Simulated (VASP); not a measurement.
# H3CF: structure and properties in VASP, part 2 of 7

Wanted: the relaxed cell of H3CF and its properties. The start is a cell from a database of measured crystal structures.

VASP 6.6.1; r2SCAN; plane waves and PAW (H, C, F).

Still holding for the runs below: The bonds form molecules, held to each other by dispersion, which r2SCAN holds only at short range, so the spacing between them may come out too wide.

So far: The starting structure; Relaxing cell and atoms (r2SCAN).

### 2. Relaxing cell and atoms (r2SCAN) (continued)

Step by step (22 of 29):

```tsv
step	energy less that of the first step (eV)	largest force (eV/Å)	pressure (GPa)	volume (Å³)
1	0.0000	0.9280	3.09	187.17
2	0.0988	1.5013	-4.55	192.10
4	-0.1208	0.8271	-1.52	189.49
5	-0.1415	0.2448	-0.94	189.35
6	-0.1619	0.0639	-0.33	188.26
8	-0.1631	0.1233	-0.30	187.72
9	-0.1631	0.1153	-0.30	187.74
10	-0.1639	0.1039	-0.29	187.49
12	-0.1678	0.0817	-0.37	185.29
13	-0.1696	0.0583	-0.25	184.55
14	-0.1717	0.1221	0.02	182.66
16	-0.1746	0.0786	0.09	181.32
17	-0.1765	0.0814	0.16	179.62
18	-0.1767	0.1102	0.20	178.92
20	-0.1777	0.0310	0.04	178.18
21	-0.1777	0.0310	0.05	178.15
22	-0.1777	0.0320	0.05	178.17
24	-0.1779	0.0233	-0.06	178.08
25	-0.1780	0.0156	-0.04	178.02
26	-0.1781	0.0152	0.00	177.91
28	-0.1781	0.0152	0.03	177.90
29	-0.1781	0.0072	0.02	177.91
```

```tsv
cell as run	before	after	change
a (Å)	3.960	3.893	-1.7 %
b (Å)	7.502	7.387	-1.5 %
c (Å)	6.831	6.706	-1.8 %
β (°)	112.73	112.71	-0.0 %
volume (Å³/atom)	9.36	8.90	-4.9 %
```

The atoms that moved most (Å, as changes of fractional coordinates times the final cell):

```tsv
atom	dx	dy	dz	length
H11	0.031	0.044	-0.025	0.059
H9	-0.031	-0.044	0.025	0.059
H10	0.031	-0.044	-0.025	0.059
H12	-0.031	0.044	0.025	0.059
H6	-0.009	0.018	0.037	0.042
H5	0.009	0.018	-0.037	0.042
H8	0.009	-0.018	-0.037	0.042
H7	-0.009	-0.018	0.037	0.042
```

The relaxed structure:

```cif
data_structure
_symmetry_space_group_name_H-M 'P 1'
_symmetry_Int_Tables_number 1
_cell_length_a 3.8932
_cell_length_b 7.3871
_cell_length_c 6.7061
_cell_angle_alpha 90.000
_cell_angle_beta 112.708
_cell_angle_gamma 90.000
_cell_volume 177.91
loop_
_atom_site_label
_atom_site_type_symbol
_atom_site_fract_x
_atom_site_fract_y
_atom_site_fract_z
_atom_site_occupancy
H1 H 0.15602 0.67343 0.35266 1
H2 H 0.84398 0.17343 0.14734 1
H3 H 0.84398 0.32657 0.64734 1
H4 H 0.15602 0.82657 0.85266 1
H5 H 0.88330 0.60108 0.08154 1
H6 H 0.11670 0.10108 0.41846 1
H7 H 0.11670 0.39892 0.91846 1
H8 H 0.88330 0.89892 0.58154 1
H9 H 0.72711 0.55346 0.29542 1
H10 H 0.27289 0.05346 0.20458 1
H11 H 0.27289 0.44654 0.70458 1
H12 H 0.72711 0.94654 0.79542 1
C13 C 0.87655 0.64822 0.23376 1
C14 C 0.12345 0.14822 0.26624 1
C15 C 0.12345 0.35178 0.76624 1
C16 C 0.87655 0.85178 0.73376 1
F17 F 0.67959 0.81510 0.19158 1
F18 F 0.32041 0.31510 0.30842 1
F19 F 0.32041 0.18490 0.80842 1
F20 F 0.67959 0.68490 0.69158 1
```

This step gave:

- electrons: 56
- bands: 48
- irreducible k-points: 28
- symmetry operations: 4
- free energy (TOTEN): -105.5128 eV
- Fermi energy: -3.814 eV
- pressure: 0.02152 GPa
- metallic: no
- valence top at k: 0, 0, 0
- conduction bottom at k: 0.1667, 0, 0
- least direct gap at k: 0.1667, 0, 0
- SCF cycles over all ionic steps: 178
- gap on the k-mesh: 7.678 eV
- least direct gap on the k-mesh: 7.764 eV

It ends with a largest force of 0.007 eV/Å and a pressure of 0.02 GPa. The volume lies -4.9 % from that of the database's start, which holds the thermal and zero-point expansion of its experiment.

### 3. Second relaxation

The basis stayed that of the start cell while the cell moved. A rerun from the cell reached resets it; the error of the finite cutoff stays.

Input file INCAR:

```
SYSTEM = H3CF
PREC = Accurate
ENCUT = 520
EDIFF = 1E-06
NELM = 100
ISMEAR = 0
SIGMA = 0.05
LREAL = .FALSE.
ALGO = Normal
METAGGA = R2SCAN
LASPH = .TRUE.
NBANDS = 48
LORBIT = 11
LWAVE = .FALSE.
LCHARG = .FALSE.
KPAR = 8
IBRION = 2
NSW = 60
ISIF = 3
EDIFFG = -0.01
```

Input file POSCAR:

```
H3CF
1.0
    3.8931675203      0.0000000000      0.0017618709
    0.0000000000      7.3870601322      0.0000000000
   -2.5915520891      0.0000000000      6.1850651272
H C F
12 4 4
Direct
    0.1560159620      0.6734266924      0.3526594678
    0.8439840380      0.1734266924      0.1473405322
    0.8439840380      0.3265733076      0.6473405322
    0.1560159620      0.8265733076      0.8526594678
    0.8833037790      0.6010790024      0.0815406642
    0.1166962210      0.1010790024      0.4184593358
    0.1166962210      0.3989209976      0.9184593358
    0.8833037790      0.8989209976      0.5815406642
    0.7271121073      0.5534600383      0.2954204182
    0.2728878927      0.0534600383      0.2045795818
    0.2728878927      0.4465399617      0.7045795818
    0.7271121073      0.9465399617      0.7954204182
    0.8765492596      0.6482246014      0.2337639533
    0.1234507404      0.1482246014      0.2662360467
    0.1234507404      0.3517753986      0.7662360467
    0.8765492596      0.8517753986      0.7337639533
    0.6795929171      0.8151008828      0.1915790638
    0.3204070829      0.3151008828      0.3084209362
    0.3204070829      0.1848991172      0.8084209362
    0.6795929171      0.6848991172      0.6915790638
```

Input file KPOINTS:

```
Automatic mesh
0
Gamma
6 3 4
0 0 0
```

Potentials, in the order of the species: H, C and F (PBE family, release 64).

The run is started by

```bash
> mpirun -np 8 vasp_std
```

Output:

```text
[banner, memory and clock lines left out]
running    8 mpi-ranks, on    1 nodes
 distrk:  each k-point on    1 cores,    8 groups
 distr:  one band on    1 cores,    1 groups

 POSCAR found type information on POSCAR H C F
 POSCAR found :  3 types and      20 ions
 [... a notice as in an earlier step ...]

 [... a notice as in an earlier step ...]

 [... a notice as in an earlier step ...]

 LDA part: xc-table for (None), standard interpolation
 POSCAR, INCAR and KPOINTS ok, starting setup
 FFT: planning ... GRIDC
 FFT: planning ... GRID_SOFT
 FFT: planning ... GRID
 WAVECAR not read
 entering main loop
       N       E                     dE             d eps       ncg     rms          rms(c)
DAV:   1     0.241621265012E+03    0.24162E+03   -0.27691E+04  2688   0.106E+03
DAV:   2    -0.104902892583E+03   -0.34652E+03   -0.33465E+03  3376   0.251E+02
DAV:   3    -0.126610119029E+03   -0.21707E+02   -0.21566E+02  3392   0.623E+01
DAV:   4    -0.126821785565E+03   -0.21167E+00   -0.21149E+00  3184   0.702E+00
DAV:   5    -0.126823822004E+03   -0.20364E-02   -0.20363E-02  3368   0.669E-01    0.158E+01
DAV:   6    -0.106522123334E+03    0.20302E+02   -0.35071E+00  2936   0.864E+00    0.936E+00
DAV:   7    -0.105560176899E+03    0.96195E+00   -0.32744E+00  3304   0.821E+00    0.350E+00
DAV:   8    -0.105477585835E+03    0.82591E-01   -0.17673E-01  3144   0.336E+00    0.152E+00
DAV:   9    -0.105491768462E+03   -0.14183E-01   -0.90212E-02  2792   0.183E+00    0.395E-01
DAV:  10    -0.105491733402E+03    0.35060E-04   -0.77592E-03  3072   0.759E-01    0.135E-01
DAV:  11    -0.105493755578E+03   -0.20222E-02   -0.44401E-03  2824   0.349E-01    0.113E-01
DAV:  12    -0.105493625972E+03    0.12961E-03   -0.60590E-04  3392   0.203E-01    0.181E-02
DAV:  13    -0.105493666080E+03   -0.40108E-04   -0.13280E-04  2880   0.541E-02    0.694E-03
DAV:  14    -0.105493670348E+03   -0.42679E-05   -0.11450E-05  3096   0.233E-02    0.738E-03
DAV:  15    -0.105493669718E+03    0.63010E-06   -0.25706E-06  2664   0.110E-02
   1 F= -.10549367E+03 E0= -.10549367E+03  d E =-.105494E+03
 curvature:   0.00 expect dE= 0.000E+00 dE for cont linesearch  0.000E+00
 trial: gam= 0.00000 g(F)=  0.320E-04 g(S)=  0.151E-04 ort = 0.000E+00 (trialstep = 0.100E+01)
 search vector abs. value=  0.471E-04
 reached required accuracy - stopping structural energy minimisation
```

Wall time 2.5 min (8 MPI ranks of AMD EPYC 7R43, shared host); peak memory 3.2 GiB; 20 min of CPU time.

Parts of OUTCAR (step 3):

```text
  LATTYP: Found a simple monoclinic cell.
 ALAT       =     3.8931679190
 B/A-ratio  =     1.8974419511
 C/A-ratio  =     1.6239383554
 COS(beta)  =    -0.2063208731

 Found     28 irreducible k-points:

   dimension x,y,z NGX =    30 NGY =   56 NGZ =   50
   dimension x,y,z NGXF=    60 NGYF=  112 NGZF=  100

   ENCUT  =  520.0 eV  38.22 Ry    6.18 a.u.   7.24 13.74 12.47*2*pi/ulx,y,z

   NELECT =      56.0000    total number of electrons

 E-fermi :  -3.8133

 k-point     1 :       0.0000    0.0000    0.0000
  band No.  band energies     occupation
    ...
     24      -4.6368      2.00000
     25      -4.6302      2.00000
     26      -4.2973      2.00000
     27      -4.1707      2.00000
     28      -4.0868      2.00000
     29       3.8716      0.00000
     30       3.9665      0.00000
     31       4.1653      0.00000
     32       6.0094      0.00000
     33       7.0037      0.00000
    ...

 k-point     2 :       0.1667    0.0000    0.0000
  band No.  band energies     occupation
    ...
     24      -4.5991      2.00000
     25      -4.4872      2.00000
     26      -4.4001      2.00000
     27      -4.2889      2.00000
     28      -4.1727      2.00000
     29       3.5905      0.00000
     30       4.2004      0.00000
     31       4.6614      0.00000
     32       6.5284      0.00000
     33       6.6678      0.00000
    ...

  Total       -0.0146990      0.0207538     -0.0381008      0.0000000      0.0000000      0.0456190
  in kB       -0.1323725      0.1868986     -0.3431180      0.0000000      0.0000000      0.4108230
  external PRESSURE =      -0.0961973 kB  Pullay stress =       0.0000000 kB

 POSITION                                       TOTAL-FORCE (eV/Angst)
 -----------------------------------------------------------------------------------
     -0.30654      4.97464      2.18150         0.001080      0.002802      0.003933
      2.90393      1.28111      0.91280        -0.001080      0.002802     -0.003933
      1.60815      2.41242      4.00533        -0.001080     -0.002802     -0.003933
     -1.60232      6.10595      5.27403         0.001080     -0.002802      0.003933
      3.22753      4.44021      0.50589        -0.001689      0.004229     -0.002832
     -0.63014      0.74668      2.58840         0.001689      0.004229      0.002832
     -1.92592      2.94685      5.68094         0.001689     -0.004229      0.002832
      1.93176      6.64038      3.59842        -0.001689     -0.004229     -0.002832
      2.06517      4.08844      1.82848         0.001371      0.000148      0.004631
      0.53222      0.39491      1.26582        -0.001371      0.000148     -0.004631
     -0.76356      3.29862      4.35835        -0.001371     -0.000148     -0.004631
      0.76940      6.99215      4.92101         0.001371     -0.000148      0.004631
      2.80674      4.78847      1.44739         0.006577     -0.001984     -0.003614
     -0.20935      1.09494      1.64690        -0.006577     -0.001984      0.003614
     -1.50513      2.59859      4.73944        -0.006577      0.001984      0.003614
      1.51097      6.29212      4.53992         0.006577      0.001984     -0.003614
      2.14928      6.02120      1.18613        -0.002494     -0.000555      0.004730
      0.44811      2.32767      1.90817         0.002494     -0.000555     -0.004730
     -0.84767      1.36586      5.00070         0.002494      0.000555     -0.004730
      0.85351      5.05939      4.27866        -0.002494      0.000555      0.004730
 -----------------------------------------------------------------------------------
    total drift:                               -0.000000     -0.000000      0.000000

  FREE ENERGIE OF THE ION-ELECTRON SYSTEM (eV)
  ---------------------------------------------------
  free  energy   TOTEN  =      -105.4936697181 eV

  energy  without entropy=     -105.4936697181  energy(sigma->0) =     -105.49366972

 total charge
# of ion       s       p       d       tot
------------------------------------------
    1        0.655   0.049   0.000   0.704
    2        0.655   0.049   0.000   0.704
    3        0.655   0.049   0.000   0.704
    4        0.655   0.049   0.000   0.704
    5        0.659   0.048   0.000   0.706
    6        0.659   0.048   0.000   0.706
    7        0.659   0.048   0.000   0.706
    8        0.659   0.048   0.000   0.706
    9        0.656   0.048   0.000   0.704
   10        0.656   0.048   0.000   0.704
   11        0.656   0.048   0.000   0.704
   12        0.656   0.048   0.000   0.704
   13        0.853   1.688   0.000   2.541
   14        0.853   1.688   0.000   2.541
   15        0.853   1.688   0.000   2.541
   16        0.853   1.688   0.000   2.541
   17        1.746   4.386   0.000   6.132
   18        1.746   4.386   0.000   6.132
   19        1.746   4.386   0.000   6.132
   20        1.746   4.386   0.000   6.132
--------------------------------------------------
tot         18.275  24.875   0.000  43.150

[... 5 parts as in an earlier step ...]

[... 7 further parts left out ...]
```

CONTCAR:

```
H3CF
   1.00000000000000
     3.8931675203000000    0.0000000000000000    0.0017618709000000
     0.0000000000000000    7.3870601322000002    0.0000000000000000
    -2.5915520890999999    0.0000000000000000    6.1850651271999997
  H               C               F
    12     4     4
Direct
     0.1560159619999979    0.6734266923999996    0.3526594678000023
     0.8439840380000021    0.1734266923999996    0.1473405321999977
     0.8439840380000021    0.3265733076000004    0.6473405321999977
     0.1560159619999979    0.8265733076000004    0.8526594678000023
     0.8833037790000020    0.6010790023999988    0.0815406641999985
     0.1166962209999980    0.1010790023999988    0.4184593358000015
     0.1166962209999980    0.3989209976000012    0.9184593358000015
     0.8833037790000020    0.8989209976000012    0.5815406641999985
     0.7271121073000018    0.5534600383000026    0.2954204182000026
     0.2728878926999982    0.0534600383000026    0.2045795817999974
     0.2728878926999982    0.4465399616999974    0.7045795817999974
     0.7271121073000018    0.9465399616999974    0.7954204182000026
     0.8765492595999973    0.6482246014000026    0.2337639532999987
     0.1234507404000027    0.1482246014000026    0.2662360467000013
     0.1234507404000027    0.3517753985999974    0.7662360467000013
     0.8765492595999973    0.8517753985999974    0.7337639532999987
     0.6795929171000026    0.8151008828000030    0.1915790637999990
     0.3204070828999974    0.3151008828000030    0.3084209362000010
     0.3204070828999974    0.1848991171999970    0.8084209362000010
     0.6795929171000026    0.6848991171999970    0.6915790637999990
```

Little changed from the start: no atom moved by 0.005 Å and no cell edge by 0.1 %.

This step gave:

```
free energy (TOTEN)             : -105.4937 eV
Fermi energy                    : -3.813 eV
pressure                        : -0.009620 GPa
SCF cycles over all ionic steps : 15
gap on the k-mesh               : 7.677 eV
least direct gap on the k-mesh  : 7.763 eV
```

It ends with a largest force of 0.008 eV/Å and a pressure of -0.01 GPa. The volume moved by under 0.01 %: the run met its threshold at the first step.

(Continued in part 3 of 7.)

[Lines on the potential files, build, host, timing and source positions are cut from VASP's logs without a mark.]

[Logs are printed without paths, hosts, clocks, repeated set-up lines and the standing remarks that a program may print on its own settings, such as how far it seeks lower states.]

[Hosts, paths, dates, database ids (printed as entryN), source tags and the programs' standing remarks are cut or masked in the printed files.]

[A measured line is paired with the nearest computed mode of its activity, which favours agreement.]

[In band tables of VASP the shares of atoms and orbitals are scaled to a sum of 1 inside the atoms' spheres.]
